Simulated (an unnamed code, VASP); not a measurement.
# Cross-check of AlAs between VASP and the unnamed code, part 2 of 2

Wanted: the spread between two codes on one cell, functional and k mesh. Of the first pair: The cell is taken from a series of runs on this material, whose earlier steps may have relaxed, scaled, displaced or heated it; both programs get it as it stands.

VASP 6.6.1 and the unnamed code.

So far: Starting point; the unnamed code: relaxation of cell and atoms, PBE; VASP: relaxation of cell and atoms, PBE; Side by side; the unnamed code: relaxation, PBE.

### Step 6. VASP: single point, PBE, pair 2

Level of this step: PBE; plane waves and PAW (Al, As) (VASP).

The same cell, functional and mesh now go to VASP, with its own data sets.

INCAR

```
SYSTEM = AlAs
PREC = Accurate
ENCUT = 500
EDIFF = 1E-06
NELM = 120
ISMEAR = 0
SIGMA = 0.01
LREAL = .FALSE.
ALGO = Normal
GGA = PE
NBANDS = 10
LORBIT = 11
LWAVE = .FALSE.
LCHARG = .FALSE.
ISIF = 2
LASPH = .TRUE.
GGA_COMPAT = .FALSE.
EFERMI = MIDGAP
KPAR = 2
```

POSCAR

```
AlAs
1.0
    0.0000000000      2.7494585096      2.9683233458
    2.7494585096      0.0000000000      2.9683233458
    2.7494585096      2.7494585096      0.0000000000
Al As
1 1
Direct
    0.0000000000      0.0000000000      0.0000000000
    0.7500000000      0.7500000000      0.7500000000
```

KPOINTS

```
Automatic mesh
0
Gamma
12 12 12
0 0 0
```

PAW data sets: Al and As (PBE family, release 64).

On the command line:

```bash
mpirun -np 2 vasp_std
```

Numbers of over 12 decimals in the logs are rounded to 6 here.

Log:

```text
[... set-up lines as in an earlier step ...]
 entering main loop
       N       E                     dE             d eps       ncg     rms          rms(c)
DAV:   1     0.136202377417E+02    0.13620E+02   -0.29582E+03  3260   0.579E+02
DAV:   2    -0.866585937561E+01   -0.22286E+02   -0.21403E+02  4178   0.889E+01
DAV:   3    -0.955359978394E+01   -0.88774E+00   -0.88648E+00  4006   0.186E+01
DAV:   4    -0.956016188296E+01   -0.65621E-02   -0.65616E-02  3930   0.188E+00
[...]
DAV:  10    -0.933276813853E+01   -0.12010E-03   -0.17270E-04  3670   0.765E-02    0.746E-03
DAV:  11    -0.933277018338E+01   -0.20449E-05   -0.20437E-05  4004   0.199E-02    0.667E-03
DAV:  12    -0.933276996294E+01    0.22045E-06   -0.16095E-06  3494   0.697E-03
   1 F= -.93327700E+01 E0= -.93327700E+01  d E =0.000000E+00
```

OUTCAR, selected parts (step 6):

```text
  Total        1.4195765      1.4195765      0.0631289      0.0000000     -0.0000000      0.0000000
  in kB       50.6796777     50.6796777      2.2537388      0.0000000     -0.0000000      0.0000000
  external PRESSURE =      34.5376980 kB  Pullay stress =       0.0000000 kB

 POSITION                                       TOTAL-FORCE (eV/Angst)
 -----------------------------------------------------------------------------------
      0.00000      0.00000      0.00000        -0.000000     -0.000000     -0.000000
      4.12419      4.12419      4.45249         0.000000      0.000000      0.000000
 -----------------------------------------------------------------------------------
    total drift:                               -0.000000     -0.000000      0.000001

  FREE ENERGIE OF THE ION-ELECTRON SYSTEM (eV)
  ---------------------------------------------------
  free  energy   TOTEN  =        -9.3327699629 eV

  energy  without entropy=       -9.3327699629  energy(sigma->0) =       -9.33276996

[... 3 further parts left out ...]
[key lines of the parts left out:]
E-fermi :   4.7082
```

The run ends at a pressure of 3.45 GPa.

### Step 7. Differences

What differs besides the data sets and the points named for the pairs above, as far as they apply: the data sets hold 18 valence electrons in the unnamed code (on its PAW soft_1 files) and 8 in VASP; the unnamed code's pressure holds a Pulay correction, VASP's none. Total energies have different zeros and are not compared.

Compared:

```csv
quantity,unnamed code,VASP,difference
pressure (GPa),3.24,3.45,-0.21
gap on the k mesh (eV),1.165,1.153,+0.012
```

A gap on the mesh is an upper bound, since the band edges may lie between its points.

### Step 8. The unnamed code: relaxation, PBE

This run makes the geometry at which the two programs are then compared. The cell compared in this pair holds 45.96 Å³, against 44.88 Å³ for the pair before.

The structure compared here is the end of the unnamed-code relaxation.

input.yaml

```yaml
crystal:
  lattice:
    - [0.0, 2.8067388952, 2.8907722557]
    - [2.8067388952, 0.0, 2.8907722557]
    - [2.8067388952, 2.8067388952, 0.0]
  atoms:
    - { symbol: Al, position: [0.0, 0.0, 0.0] }
    - { symbol: As, position: [0.75, 0.75, 0.75] }
  conventional_axes: [[-1, 1, 1], [1, -1, 1], [1, 1, -1]]
kpoints:
  mp_grid: { grid: [12, 12, 12] }
hamiltonian:
  xc: pbe
  pseudopotentials: { kind: paw, paw: { folder: soft_1 } }
scf:
  occupations: { method: fixed }
output:
  forces: true
  stress: true
  eigenvalues: true
relax:
  adjacent_minimum: "off"
  f_tol: 0.001
  max_steps: 60
  cell: { stress_tol: 0.01, fix: [a, b, gamma] }
```

On the command line:

```bash
dft run input.yaml --threads 4 --pin off --max-ram 10240MiB --backend cpu --events-out ev --progress --plain --runs-dir out
```

Log:

```text
[...]
Crystal: 2 atoms, lattice volume = 45.546 Å³
Basis set: ecut = 420 eV, 909 PW (Γ), exchange–correlation on 54×54×54 points (8 copies of the dense FFT grid, shifted against one another)
Bands: 13, of which v1, the nominal top of the filled ones, is band 9 counted from 1 (8 counted from 0)
Symmetry: 8 space group operations
[...]
k-points: 163 of 1728 (time reversal used)
[...]
k-point 162: bands = [... 5 lower, -3.9777, 0.4367, 4.0085, 4.0085, 7.5667, 8.5092, 16.2264, 16.2264]
--- Relaxed structure (3 steps of the walk, 3 accepted, 1 SCFs on fresh bases) ---
[...]
cell:  # Å, volume = 45.9596 Å³
    - [0, 2.8067388952, 2.917038]
    - [2.8067388952, 0, 2.917038]
    - [2.8067388952, 2.8067388952, 0]
  atoms:
    - { symbol: Al, position: [0, 0, 0] }
    - { symbol: As, position: [0.750000, 0.750000, 0.750000] }
[key lines of the parts left out:]
SCF converged after 6 iterations
Free energy (F): -5394.611295 eV
Fermi energy:    6.036200 eV
P = ⅓ Tr σ = 1.5213 GPa (15.213 kbar)
```

It took 9.9 s on 4 threads of Intel Xeon Platinum 8375C at 2.90GHz (Ice Lake), shared host; peak memory 0.48 GiB.

### Step 9. VASP: single point, PBE, pair 3

The same cell, functional and mesh now go to VASP, with its own data sets.

INCAR is that of step 6.

POSCAR

```
AlAs
1.0
    0.0000000000      2.8067388952      2.9170381037
    2.8067388952      0.0000000000      2.9170381037
    2.8067388952      2.8067388952      0.0000000000
Al As
1 1
Direct
    0.0000000000      0.0000000000      0.0000000000
    0.7500000000      0.7500000000      0.7500000000
```

KPOINTS is that of step 6.

On the command line:

```bash
mpirun -np 2 vasp_std
```

Log:

```text
[... set-up lines as in an earlier step ...]
 entering main loop
       N       E                     dE             d eps       ncg     rms          rms(c)
DAV:   1     0.135687444334E+02    0.13569E+02   -0.29238E+03  3276   0.577E+02
DAV:   2    -0.869446145376E+01   -0.22263E+02   -0.21364E+02  4346   0.882E+01
DAV:   3    -0.958838585617E+01   -0.89392E+00   -0.89248E+00  4054   0.183E+01
DAV:   4    -0.959508605147E+01   -0.67002E-02   -0.66997E-02  3854   0.185E+00
[...]
DAV:  10    -0.937542491059E+01   -0.13331E-03   -0.19648E-04  3608   0.808E-02    0.843E-03
DAV:  11    -0.937542662736E+01   -0.17168E-05   -0.22886E-05  4038   0.204E-02    0.683E-03
DAV:  12    -0.937542650450E+01    0.12286E-06   -0.15467E-06  3470   0.707E-03
   1 F= -.93754265E+01 E0= -.93754265E+01  d E =0.000000E+00
```

From OUTCAR (step 9):

```text
  Total        0.7083068      0.7083068      0.0576506      0.0000000      0.0000000      0.0000000
  in kB       24.6919787     24.6919787      2.0097341      0.0000000      0.0000000      0.0000000
  external PRESSURE =      17.1312305 kB  Pullay stress =       0.0000000 kB

 POSITION                                       TOTAL-FORCE (eV/Angst)
 -----------------------------------------------------------------------------------
      0.00000      0.00000      0.00000        -0.000000     -0.000000     -0.000000
      4.21011      4.21011      4.37556         0.000000      0.000000      0.000000
 -----------------------------------------------------------------------------------
    total drift:                                0.000000      0.000000      0.000000

  FREE ENERGIE OF THE ION-ELECTRON SYSTEM (eV)
  ---------------------------------------------------
  free  energy   TOTEN  =        -9.3754265045 eV

  energy  without entropy=       -9.3754265045  energy(sigma->0) =       -9.37542650

[... 1 part as in an earlier step ...]

[... 2 further parts left out ...]
[key lines of the parts left out:]
E-fermi :   4.5104
```

The run ends at a pressure of 1.71 GPa.

### Step 10. Differences

What differs besides the data sets and the points named for the pairs above, as far as they apply: the data sets hold 18 valence electrons in the unnamed code (on its PAW soft_1 files) and 8 in VASP. Total energies have different zeros and are not compared.

Both answers:

```csv
quantity,unnamed code,VASP,difference
pressure (GPa),1.52,1.71,-0.19
gap on the k mesh (eV),1.342,1.331,+0.010
```

A gap on the mesh is an upper bound, since the band edges may lie between its points.

### Step 11. What came out

```json
{
  "difference in volume (relaxation of cell and atoms, PBE)": "-0.24 %",
  "difference in gap on the k mesh (single point, PBE, pair 2)": "0.012 eV",
  "difference in gap on the k mesh (single point, PBE, pair 3)": "0.010 eV"
}
```

The difference in volume is -0.24 % (relaxation of cell and atoms, PBE), within the 1.2 % picked in this series as the mark of a large difference, as far as the stopping tolerances let one tell. The data sets hold unlike numbers of valence electrons (18 in the unnamed code and 8 in VASP), so part of the differences may come from the potentials. 5 further pairs of this series are not shown here. Such differences can come from data sets, numerical settings and the points named under the comparisons, not from the functional's error against experiment.

[Lines on the potential files, build, host, timing and source positions are cut from VASP's logs without a mark.]

[Logs are printed without paths, hosts, clocks, repeated set-up lines and the standing remarks that a program may print on its own settings, such as how far it seeks lower states.]

[Hosts, paths, dates, database ids (printed as entryN), source tags and the programs' standing remarks are cut or masked in the printed files.]

[VASP runs that did not converge can be left out without a line of their own.]
